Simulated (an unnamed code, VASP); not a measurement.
# Si2Ni: VASP beside the unnamed code

One calculation is typed for both programs; each brings its own data sets. How far apart do they land? The cell is taken from a series of runs on this material, whose earlier steps may have relaxed, scaled, displaced or heated it; both programs get it as it stands.

Program: the unnamed code. Level of theory: plane waves, with VASP 6.6.1 beside it; PBEsol. Results are calculated unless marked as measured.

### 1. The starting structure

Symmetry: Immm, No. 71, orthorhombic system. Conventional cell: a = 3.659 Å, b = 3.796 Å, c = 5.558 Å, α = 90.00°, β = 90.00°, γ = 90.00°. Nearest to Si lie 4 Ni at 2.31 to 2.34 Å. Nearest to Ni lie 8 Si at 2.31 to 2.34 Å. Farther neighbours are not listed.

As a file:

```cif
data_structure
_symmetry_space_group_name_H-M 'Immm'
_symmetry_Int_Tables_number 71
_cell_length_a 3.6586
_cell_length_b 3.7965
_cell_length_c 5.5575
_cell_angle_alpha 90.000
_cell_angle_beta 90.000
_cell_angle_gamma 90.000
_cell_volume 77.19
loop_
_atom_site_label
_atom_site_type_symbol
_atom_site_symmetry_multiplicity
_atom_site_Wyckoff_symbol
_atom_site_fract_x
_atom_site_fract_y
_atom_site_fract_z
_atom_site_occupancy
Si1 Si 4 j 0.00000 0.50000 0.75478 1
Ni1 Ni 2 a 0.00000 0.00000 0.00000 1
```

### 2. The unnamed code: zone-centre phonons, PBEsol

The unnamed code runs on its PAW soft_1 files.

Second derivatives magnify differences that forces hide, and they need a tight electronic threshold.

input.yaml

```yaml
crystal:
  lattice:
    - [-0.0487556025, 2.6357575567, 2.7787715901]
    - [2.6357575567, -0.0487556025, 2.7787715901]
    - [2.5870019542, 2.5870019542, 0.0]
  atoms:
    - { symbol: Si, position: [0.2547774094, 0.2547774094, 0.2452225906] }
    - { symbol: Si, position: [0.7452225906, 0.7452225906, 0.7547774094] }
    - { symbol: Ni, position: [0.0, 0.0, 0.0] }
kpoints:
  mp_grid: { grid: [16, 16, 16] }
hamiltonian:
  xc: pbesol
  pseudopotentials: { kind: paw, paw: { folder: soft_1 }, xc_functional: pbe }
scf:
  occupations: { method: methfessel_paxton, width: 0.2 }
output:
  eigenvalues: true
phonons:
  method: dfpt
```

Run with:

```
> dft run input.yaml --threads 4 --pin off --max-ram 10240MiB --backend cpu --events-out ev --progress --plain --runs-dir out
```

Numbers of over 12 decimals in the logs are rounded to 6 here.

The log of the run:

```text
zone centre: on kpoints.mp_grid the ground state, and the responses unless they are solved on pairs of k-points, stand on 1098 of the mesh's 4096 k-points, reduced under 2 symmetry operations, with k and −k counted as one. Each operation leaves every solved displacement unchanged or reverses it
Engine: dft, aarch64-unknown-linux-gnu
Pseudopotentials: kind: paw
Pseudopotential: Si, paw, valence charge 4, recommended cutoff 420 eV (normal), soft_1/Si.paw
Pseudopotential: Ni, paw, valence charge 18, recommended cutoff 420 eV (normal), soft_1/Ni.paw
Functional definition: PBEsol
  exchange = pbesol_x
  correlation = pbesol_c
Crystal: 3 atoms, lattice volume = 38.596 Å³
Basis set: ecut = 420 eV, 753 PW (Γ), exchange–correlation on 54×54×54 points (8 copies of the dense FFT grid, shifted against one another)
Bands: 17, of which v1, the nominal top of the filled ones, is band 13 counted from 1 (12 counted from 0)
Symmetry: 8 space group operations
k-points: 1098 of 4096 (irreducible under 2 space group operations, time reversal used)
Non-local potential: Si, projectors of the file, l = 0: 2, l = 1: 2, l = 2: 1
Non-local potential: Ni, projectors of the file, l = 0: 3, l = 1: 2, l = 2: 3, l = 3: 1
PAW form: soft (Blöchl's): semilocal exchange-correlation on the pseudo side does not see the compensation charge
PAW frozen core: Si, regenerated for the run's functional, and the local potential with it (the file was generated under x = pbe(κ = 0.804, μ = 0.219515), c = pbe(β = 0.066725))
PAW frozen core: Ni, regenerated for the run's functional, and the local potential with it (the file was generated under x = pbe(κ = 0.804, μ = 0.219515), c = pbe(β = 0.066725))
PAW one-centre angular grid: Si, 110 points (default); XC on 64 Gauss nodes
PAW one-centre angular grid: Ni, 590 points (default); XC on 64 Gauss nodes
Initial density: superposition of atomic densities (chi_scale 0.1, normalization cell, long waves kept (reshape's long-wave potential 0.00 eV rms))
Initial wavefunctions: pseudopotential atomic-orbital guess
Functional: x = pbesol(κ = 0.804, μ = 0.123457), c = pbesol(β = 0.046)
SCF iter   1: F=—  HF=-7050.133361 eV  |F-HF|=—  |Δ(HF+E_count)|=         —  Δρ=8.28e-2  dr2=3.57e0  ethr=3.10e-3  ⟨swp⟩=5.3  Hψ=95270  notcnv=0
preconditioner: auto → Kerker (q_TF=auto, 2.554 Å⁻¹)  [metal: Δε(μ)=0.017 eV  Ē_g=8.968 eV  σ=0.200 eV  W_gap=0.07  n_scr=14 (ndim 8)  ℏωp=25.4 eV  f_vac=0.000  D(μ)=0.76/eV (n_scr^D=0)]
SCF iter   2: F=—  HF=-7049.636651 eV  |F-HF|=—  |Δ(HF+E_count)|=   4.97e-1  S|Δr|=    0.00e0  Δρ=3.94e-2  dr2=1.06e0  ethr=3.10e-3  ⟨swp⟩=2.0  Hψ=31630  notcnv=0  defer=21
SCF iter   3: F=—  HF=-7049.326348 eV  |F-HF|=—  |Δ(HF+E_count)|=   3.10e-1  S|Δr|=    0.00e0  Δρ=2.32e-2  dr2=2.18e-1  ethr=3.10e-3  ⟨swp⟩=2.8  Hψ=35794  notcnv=0  defer=21
SCF iter   4: F=—  HF=-7049.292683 eV  |F-HF|=—  |Δ(HF+E_count)|=   3.37e-2  S|Δr|=    0.00e0  Δρ=9.26e-3  dr2=2.49e-2  ethr=8.39e-4  ⟨swp⟩=2.0  Hψ=31060  notcnv=0  defer=12
SCF iter   5: F=—  HF=-7049.292370 eV  |F-HF|=—  |Δ(HF+E_count)|=   3.14e-4  S|Δr|=    0.00e0  Δρ=4.19e-3  dr2=6.30e-3  ethr=9.56e-5  ⟨swp⟩=2.1  Hψ=27086  notcnv=0  defer=7
SCF iter   6: F=—  HF=-7049.292067 eV  |F-HF|=—  |Δ(HF+E_count)|=   3.02e-4  S|Δr|=    0.00e0  Δρ=2.04e-3  dr2=1.57e-3  ethr=2.42e-5  ⟨swp⟩=1.0  Hψ=18659  notcnv=0  defer=7
SCF iter   7: F=—  HF=-7049.291936 eV  |F-HF|=—  |Δ(HF+E_count)|=   1.31e-4  S|Δr|=    0.00e0  Δρ=2.51e-4  dr2=2.91e-5  ethr=6.03e-6  ⟨swp⟩=1.0  Hψ=18962  notcnv=0  defer=7
SCF iter   8: F=—  HF=-7049.291941 eV  |F-HF|=—  |Δ(HF+E_count)|=   4.86e-6  S|Δr|=    0.00e0  Δρ=2.61e-5  dr2=3.15e-7  ethr=1.12e-7  ⟨swp⟩=2.3  Hψ=26750  notcnv=0  defer=7
SCF iter   9: F=—  HF=-7049.291957 eV  |F-HF|=—  |Δ(HF+E_count)|=   1.62e-5  S|Δr|=    0.00e0  Δρ=5.26e-6  dr2=7.18e-9  ethr=1.21e-9  ⟨swp⟩=2.0  Hψ=29238  notcnv=0  defer=7
SCF iter  10: F=—  HF=-7049.291957 eV  |F-HF|=—  |Δ(HF+E_count)|=  1.36e-11  S|Δr|=    0.00e0  Δρ=1.04e-6  dr2=2.88e-10  ethr=2.76e-11  ⟨swp⟩=2.4  Hψ=31633  notcnv=0  defer=7
SCF iter  11: F=—  HF=-7049.291957 eV  |F-HF|=—  |Δ(HF+E_count)|=  1.53e-10  S|Δr|=    0.00e0  Δρ=2.86e-7  dr2=3.07e-11  ethr=1.11e-12  ⟨swp⟩=2.1  Hψ=29193  notcnv=0  defer=7
SCF iter  12: F=-7049.291957 eV  HF=-7049.291957 eV  |F-HF|=0.00e0  |Δ(HF+E_count)|=  2.73e-12  S|Δr|=    0.00e0  Δρ=5.80e-8  dr2=1.02e-12  ethr=1.00e-12  ⟨swp⟩=5.6  Hψ=81434  notcnv=0
SCF 1 converged in 12 iterations: F = -7049.291957 eV  dr2 = 1.02e-12
  greatest PAW one-centre occupation: 1.000 electrons in one spin orbital (limit 2), on the Ni atom at site 2 (counted from 0), in its partial waves of l = 1
DFPT response loops at Γ: preconditioner auto → Kerker (q_TF=auto, 2.554 Å⁻¹) (partly filled bands, converged f_vac=0.000); β = 1.00, the filter's whole step (`scf.mixing.beta` (0.50) is not read by the response loops under this deck's `scf.mixing.preconditioner`; to damp them name `kerker` or `kerker_dos`, under which they read `scf.mixing.beta`, and type it under 1.00, their step now; both keys bind the ground state too); Broyden in place of MSR1
SCF converged after 12 iterations
Stability not checked: this state was not tested for a lower state beside it, because cold or Methfessel-Paxton smearing, or corrected tetrahedra, fill the levels in a way that the test cannot read (fill_not_monotonic; see scf.lower_state_search)
Free energy (F): -7049.291957 eV
Harris-Foulkes:  -7049.291957 eV  (|F-HF|=0.00e0)
Internal energy: -7049.292123 eV  (E = F + TS)
E sigma→0 (E₀):  -7049.291998 eV
Entropy (-TS):   0.000166 eV (0.055 meV/atom)
Fermi energy:    13.516633 eV
--- Per-component energies (eV) ---
  E_band       = -339.728960
  E_kinetic    = 431.071047
  E_local      = -4174.977525  (includes V_loc(G=0)·N_el)
  E_nonlocal   = -75.256659
  E_hartree    = 2160.926755
  E_xc         = -228.963144
  E_vxc        = -247.640816  (∫ρ·V_xc dr)
  E_paw        = -2614.301928  (= ΣΔE_a)
  E_vpaw       = -594.779518  (= ΣTr[D̂ρ^β])
  E_aug_tail   = 0.000936  (compensation charges beyond the density's cutoff)
  E_ewald      = -2548.052016
  E_core_change = 0.260411  (= ΣΔE_core)
  E_smearing   = 0.000166  (= −TS)
  E_closure    = 0.000000  (closes the sum)
  Σ components = -7049.291957   (vs F -7049.291957, Δ=0.00e0)
--- Band table (eV; the first three rows and the last of 1098) ---
  k-point 0: bands = [... 9 lower, 9.9625, 13.3470, 14.8682, 15.2443, 15.3553, 15.5257, 15.6800, 16.2834]
  k-point 1: bands = [... 9 lower, 9.9484, 13.3532, 14.2959, 14.5712, 15.2045, 15.8595, 16.0254, 16.9639]
  k-point 2: bands = [... 9 lower, 9.9114, 12.8356, 13.8531, 14.1178, 14.6574, 16.1037, 16.3424, 17.4677]
  k-point 1097: bands = [... 9 lower, 9.7314, 9.7678, 9.8232, 10.3234, 13.3443, 15.0747, 21.2168, 22.0945]
--- Phonons (Γ-DFPT): 4 representative perturbations + reference, on 1098 of 4096 k-points (Σ response iterations 17) ---
  k mesh reduced under 2 symmetry operations, with k and −k counted as one. Each operation leaves every solved displacement unchanged or reverses it
  ASR residual: 3.756e-5 → 0.000e0 eV/Å²; symmetrization residual: 2.342e-6 eV/Å²
  ASR residual per site (eV/Å²): 3.79e-6 3.79e-6 3.76e-5
  Γ frequencies (cm⁻¹): 0.00 0.00 0.00 300.97 309.52 324.06 328.42 348.40 369.71
  non-analytic LO–TO correction: not included (Born effective charges unavailable; polar crystals: no LO–TO splitting at Γ)
```

Run time: 88 s. Hardware: 4 threads of Arm Neoverse V2, shared host; peak memory 2.3 GiB.

(Part 1 of 2 ends here.)

[Lines on the potential files, build, host, timing and source positions are cut from VASP's logs without a mark.]

[Logs are printed without paths, hosts, clocks, repeated set-up lines and the standing remarks that a program may print on its own settings, such as how far it seeks lower states.]

[Hosts, paths, dates, database ids (printed as entryN), source tags and the programs' standing remarks are cut or masked in the printed files.]

[VASP runs that did not converge can be left out without a line of their own.]
